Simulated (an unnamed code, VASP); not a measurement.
# SiC (Moissanite) in two plane-wave programs, part 2 of 2

Aim: how closely do two programs agree when they are given the same cell, functional and k mesh? The cell is taken from a series of VASP runs on this material, whose earlier steps may have relaxed, scaled or displaced it; both programs get it as it stands.

VASP 6.6.1 and the unnamed code.

So far. Step 4 (Differences): The walks stopped with 0.00 GPa left in the unnamed code and 0.01 GPa in VASP; each walk ends within a tolerance, so the volume difference is uncertain by about these residues over the bulk modulus, most in soft cells.

**5. VASP: zone-centre phonons, PBE**

Level of this step: PBE; plane waves and PAW (Si, C) (VASP).

Second derivatives magnify differences that forces hide, and they need a tight electronic threshold. The cell compared in this pair holds 42.00 Å³, against 40.65 Å³ for the pair before.

INCAR reads:

```
SYSTEM = SiC
PREC = Accurate
ENCUT = 520
EDIFF = 1E-08
NELM = 100
ISMEAR = 0
SIGMA = 0.03
LREAL = .FALSE.
ALGO = Normal
GGA = PE
NBANDS = 14
LORBIT = 11
LWAVE = .FALSE.
LCHARG = .FALSE.
KPAR = 8
IBRION = 8
LEPSILON = .TRUE.
LPEAD = .TRUE.
ISIF = 2
```

POSCAR reads:

```
SiC
1.0
    3.0917132500      0.0000000000      0.0000000000
   -1.5458566250      2.6775022157      0.0000000000
    0.0000000000      0.0000000000      5.0740574392
Si C
2 2
Direct
    0.6666666667      0.3333333333      0.5045835713
    0.3333333333      0.6666666667      0.0045835713
    0.6666666667      0.3333333333      0.8804164287
    0.3333333333      0.6666666667      0.3804164287
```

KPOINTS reads:

```
Automatic mesh
0
Gamma
12 12 6
0 0 0
```

PAW data sets: Si and C (PBE family, release 64).

The run is started by

```console
> mpirun -np 8 vasp_std
```

Numbers of over 12 decimals in the logs are rounded to 6 here.

The program printed:

```text
[banner, memory and clock lines left out]
running    8 mpi-ranks, on    1 nodes
[...]
[... a notice as in an earlier step ...]

 LDA part: xc-table for (Slater+PW92), standard interpolation
 POSCAR, INCAR and KPOINTS ok, starting setup
[...]
entering main loop
       N       E                     dE             d eps       ncg     rms          rms(c)
DAV:   1     0.288479872520E+02    0.28848E+02   -0.72627E+03  2128   0.102E+03
DAV:   2    -0.308811995326E+02   -0.59729E+02   -0.54348E+02  3042   0.171E+02
DAV:   3    -0.337235429156E+02   -0.28423E+01   -0.28282E+01  2908   0.352E+01
DAV:   4    -0.337506326775E+02   -0.27090E-01   -0.27084E-01  2470   0.414E+00
[...]
DAV:  14    -0.301102561645E+02   -0.41531E-07   -0.10613E-08  2184   0.792E-04    0.121E-03
DAV:  15    -0.301102561291E+02    0.35391E-07   -0.13195E-08  1850   0.776E-04    0.738E-05
DAV:  16    -0.301102561233E+02    0.58094E-08   -0.23136E-09  1310   0.368E-04
   1 F= -.30110256E+02 E0= -.30110256E+02  d E =-.436236E-19
[...]
RMM:  12    -0.125459500619E+00   -0.91013E-08    0.21688E-09 21310   0.342E-06    0.414E-07
 first order change of Fermi-energy  -0.26436E-04
 force on displaced ion       3 direction 1 : -18.750   0.000  -0.000
 Born effective charge ion    3 direction 1 :  -2.651  -0.000  -0.000
 Linear response progress:
  Degree of freedom:   4/  4
       N       E                     dE             d eps       ncg     rms          rms(c)
RMM:   1    -0.139164168928E+00   -0.13916E+00    0.89291E-02  6036   0.212E+00
RMM:   2    -0.134393836921E+00    0.47703E-02   -0.14812E-03  4600   0.442E-01    0.210E-01
RMM:   3    -0.134224139345E+00    0.16970E-03   -0.21307E-03  4705   0.227E-01    0.105E-01
RMM:   4    -0.134850938092E+00   -0.62680E-03   -0.49986E-04  4737   0.114E-01    0.377E-02
[...]
RMM:  11    -0.135066386385E+00   -0.98909E-07    0.16401E-08  5223   0.454E-05    0.547E-06
RMM:  12    -0.135066357755E+00    0.28630E-07   -0.28311E-09  5249   0.111E-05    0.210E-06
RMM:  13    -0.135066361354E+00   -0.35986E-08    0.22897E-09  4876   0.373E-06    0.652E-07
 first order change of Fermi-energy   0.35877E+00
 force on displaced ion       3 direction 3 :  -0.000   0.000 -23.417
 Born effective charge ion    3 direction 3 :   0.000  -0.000  -2.849
 Born effective charges drift removed
 Linear response finished
```

Hardware: 8 MPI ranks of AMD EPYC 7R43 (Zen 3), shared host.

From OUTCAR (step 5):

```text
 POSITION                                       TOTAL-FORCE (eV/Angst)
 -----------------------------------------------------------------------------------
      1.54586      0.89250      2.56029         0.000000      0.000000     -0.000083
     -0.00000      1.78500      0.02326        -0.000000      0.000000     -0.000083
      1.54586      0.89250      4.46728        -0.000000     -0.000000      0.000083
     -0.00000      1.78500      1.93025        -0.000000      0.000000      0.000083
 -----------------------------------------------------------------------------------
    total drift:                               -0.000000      0.000000     -0.000066

 MACROSCOPIC STATIC DIELECTRIC TENSOR (including local field effects in DFT)
 ------------------------------------------------------
           6.941502     0.000000     0.000000
           0.000000     6.941502     0.000000
           0.000000     0.000000     7.308174
 ------------------------------------------------------

 MACROSCOPIC STATIC DIELECTRIC TENSOR IONIC CONTRIBUTION
 ------------------------------------------------------
           3.229892     0.000000    -0.000000
           0.000000     3.229892     0.000000
          -0.000000     0.000000     4.025943
 ------------------------------------------------------

[... 1 part as in an earlier step ...]
```

**6. The unnamed code: zone-centre phonons, PBE**

The same cell, functional and mesh now go to the unnamed code, which takes its cutoff from its data sets.

The cell is taken from a series of VASP runs on this material, whose earlier steps may have relaxed, scaled or displaced it; both programs get it as it stands.

input.yaml reads:

```yaml
crystal:
  lattice:
    - [3.09171325, 0.0, 0.0]
    - [-1.545856625, 2.6775022157, 0.0]
    - [0.0, 0.0, 5.0740574392]
  atoms:
    - { symbol: Si, position: [0.6666666667, 0.3333333333, 0.5045835713] }
    - { symbol: Si, position: [0.3333333333, 0.6666666667, 0.0045835713] }
    - { symbol: C, position: [0.6666666667, 0.3333333333, 0.8804164287] }
    - { symbol: C, position: [0.3333333333, 0.6666666667, 0.3804164287] }
hamiltonian:
  xc: pbe
  pseudopotentials: { kind: paw }
kpoints:
  mp_grid: { grid: [12, 12, 6] }
scf:
  occupations: { method: fixed }
phonons:
  method: dfpt
  qpoints: [[0, 0, 0]]
  dielectric: true
  rigid_motions: translations
```

The run is started by

```console
> dft run input.yaml --threads 4 --pin off --max-ram 9216MiB --backend cpu --events-out ev --progress --plain --runs-dir out
```

The program printed:

```text
[...]
Crystal: 4 atoms, lattice volume = 42.003 Å³
Basis set: ecut = 420 eV, 809 PW (Γ), exchange–correlation on 48×48×72 points (8 copies of the dense FFT grid, shifted against one another)
Bands: 12, of which v1, the nominal top of the filled ones, is band 8 counted from 1 (7 counted from 0)
Symmetry: 12 space group operations
k-points: 242 of 864 (irreducible under 2 space group operations, time reversal used)
[...]
742.82      2             0.0000
        778.42      2            77.8469
        814.98      1             0.0000
        934.60      1            44.9170
--- Phonons (arbitrary-q DFPT): 1 explicit q-point ---
  q = [0, 0, 0] (of the zone-centre solve; hermiticity 1.17e-7, symmetrization 6.79e-8): -0.00 -0.00 0.00 256.69 256.69 584.57 742.82 742.82 749.69 778.42 778.42 814.98
  sum rule: each row above includes the acoustic sum rule's correction from the zone centre's row sums; it moved no ω² by more than (0.99 cm⁻¹)²
[key lines of the parts left out:]
SCF converged after 7 iterations
Free energy (F): -1774.309084 eV
Fermi energy:    9.437809 eV
```

It took 38 s on 4 threads of Arm Neoverse V1, shared host; peak memory 0.8 GiB.

**7. Differences**

What differs besides the data sets and the points named for the pairs above, as far as they apply: VASP leaves aspherical gradient terms in its spheres out (LASPH is not set), the unnamed code keeps them. Total energies have different zeros and are not compared.

Compared:

| quantity | unnamed code | VASP | difference |
| --- | --- | --- | --- |
| ε∞ xx | 6.95 | 6.94 | +0.16 % |
| ε∞ yy | 6.95 | 6.94 | +0.16 % |
| ε∞ zz | 7.32 | 7.31 | +0.21 % |
| Born charge of Si1 (mean of the diagonal) (e) | 2.73 | 2.72 | +0.01 |
| Born charge of C3 (mean of the diagonal) (e) | -2.73 | -2.72 | -0.01 |
| optical mode 1 to 2 (cm⁻¹) | 256.7 | 257.1 | -0.17 % |
| optical mode 3 (cm⁻¹) | 584.6 | 584.1 | +0.08 % |
| optical mode 4 to 5 (cm⁻¹) | 742.8 | 742.9 | -0.01 % |
| optical mode 6 (cm⁻¹) | 749.7 | 749.6 | +0.01 % |
| optical mode 7 to 8 (cm⁻¹) | 778.4 | 778.5 | -0.01 % |
| optical mode 9 (cm⁻¹) | 815.0 | 816.7 | -0.21 % |

Modes are paired by rising frequency and degeneracy, not by their patterns, so a pair may still set unlike modes beside each other.

**8. What the set-up changes**

Further runs change the set-up of one program: the unnamed code's method, potentials or start, or VASP's data sets, cutoff or form of LDA. The table gives the unnamed code less VASP for each quantity, since a change that brings one quantity closer may part another.

| run | optical mode 1 to 2 (%) | optical mode 3 (%) | optical mode 4 to 5 (%) | optical mode 6 (%) | optical mode 7 to 8 (%) | optical mode 9 (%) |
| --- | --- | --- | --- | --- | --- | --- |
| as above | -0.17 | 0.075 | -0.012 | 0.013 | -0.011 | -0.21 |
| unnamed code's all-electron LAPW method | -0.22 | -0.028 | -0.059 | -0.011 | -0.051 | -0.29 |

The further unnamed-code run took 3 min on 4 threads of Arm Neoverse V1, shared host.

**9. Outcome**

```json
{
 "difference in volume (relaxation of cell and atoms, LDA)": "-0.17 %",
 "r.m.s. difference of the optical zone-centre modes, each program's sorted by frequency (zone-centre phonons, PBE)": "0.63 cm⁻¹"
}
```

What this shows: The difference in volume is -0.17 % (relaxation of cell and atoms, LDA), within the 1.2 % picked in this series as the mark of a large difference, as far as the stopping tolerances let one tell. Zone-centre phonons, PBE, the unnamed code's all-electron LAPW method: the difference in optical mode 1 to 2 goes from -0.17 to -0.22 %; the difference in optical mode 3 goes from 0.075 to -0.028 %; the difference in optical mode 4 to 5 goes from -0.012 to -0.059 %; the difference in optical mode 6 goes from 0.013 to -0.011 %; the difference in optical mode 7 to 8 goes from -0.011 to -0.051 %; the difference in optical mode 9 goes from -0.21 to -0.29 %. Such differences can come from data sets, numerical settings and the points named under the comparisons, not from the functional's error against experiment.

[Lines on the potential files, build, host, timing and source positions are cut from VASP's logs without a mark.]

[Logs are printed without paths, hosts, clocks, repeated set-up lines and the standing remarks that a program may print on its own settings, such as how far it seeks lower states.]

[Hosts, paths, dates, database ids (printed as entryN), source tags and the programs' standing remarks are cut or masked in the printed files.]
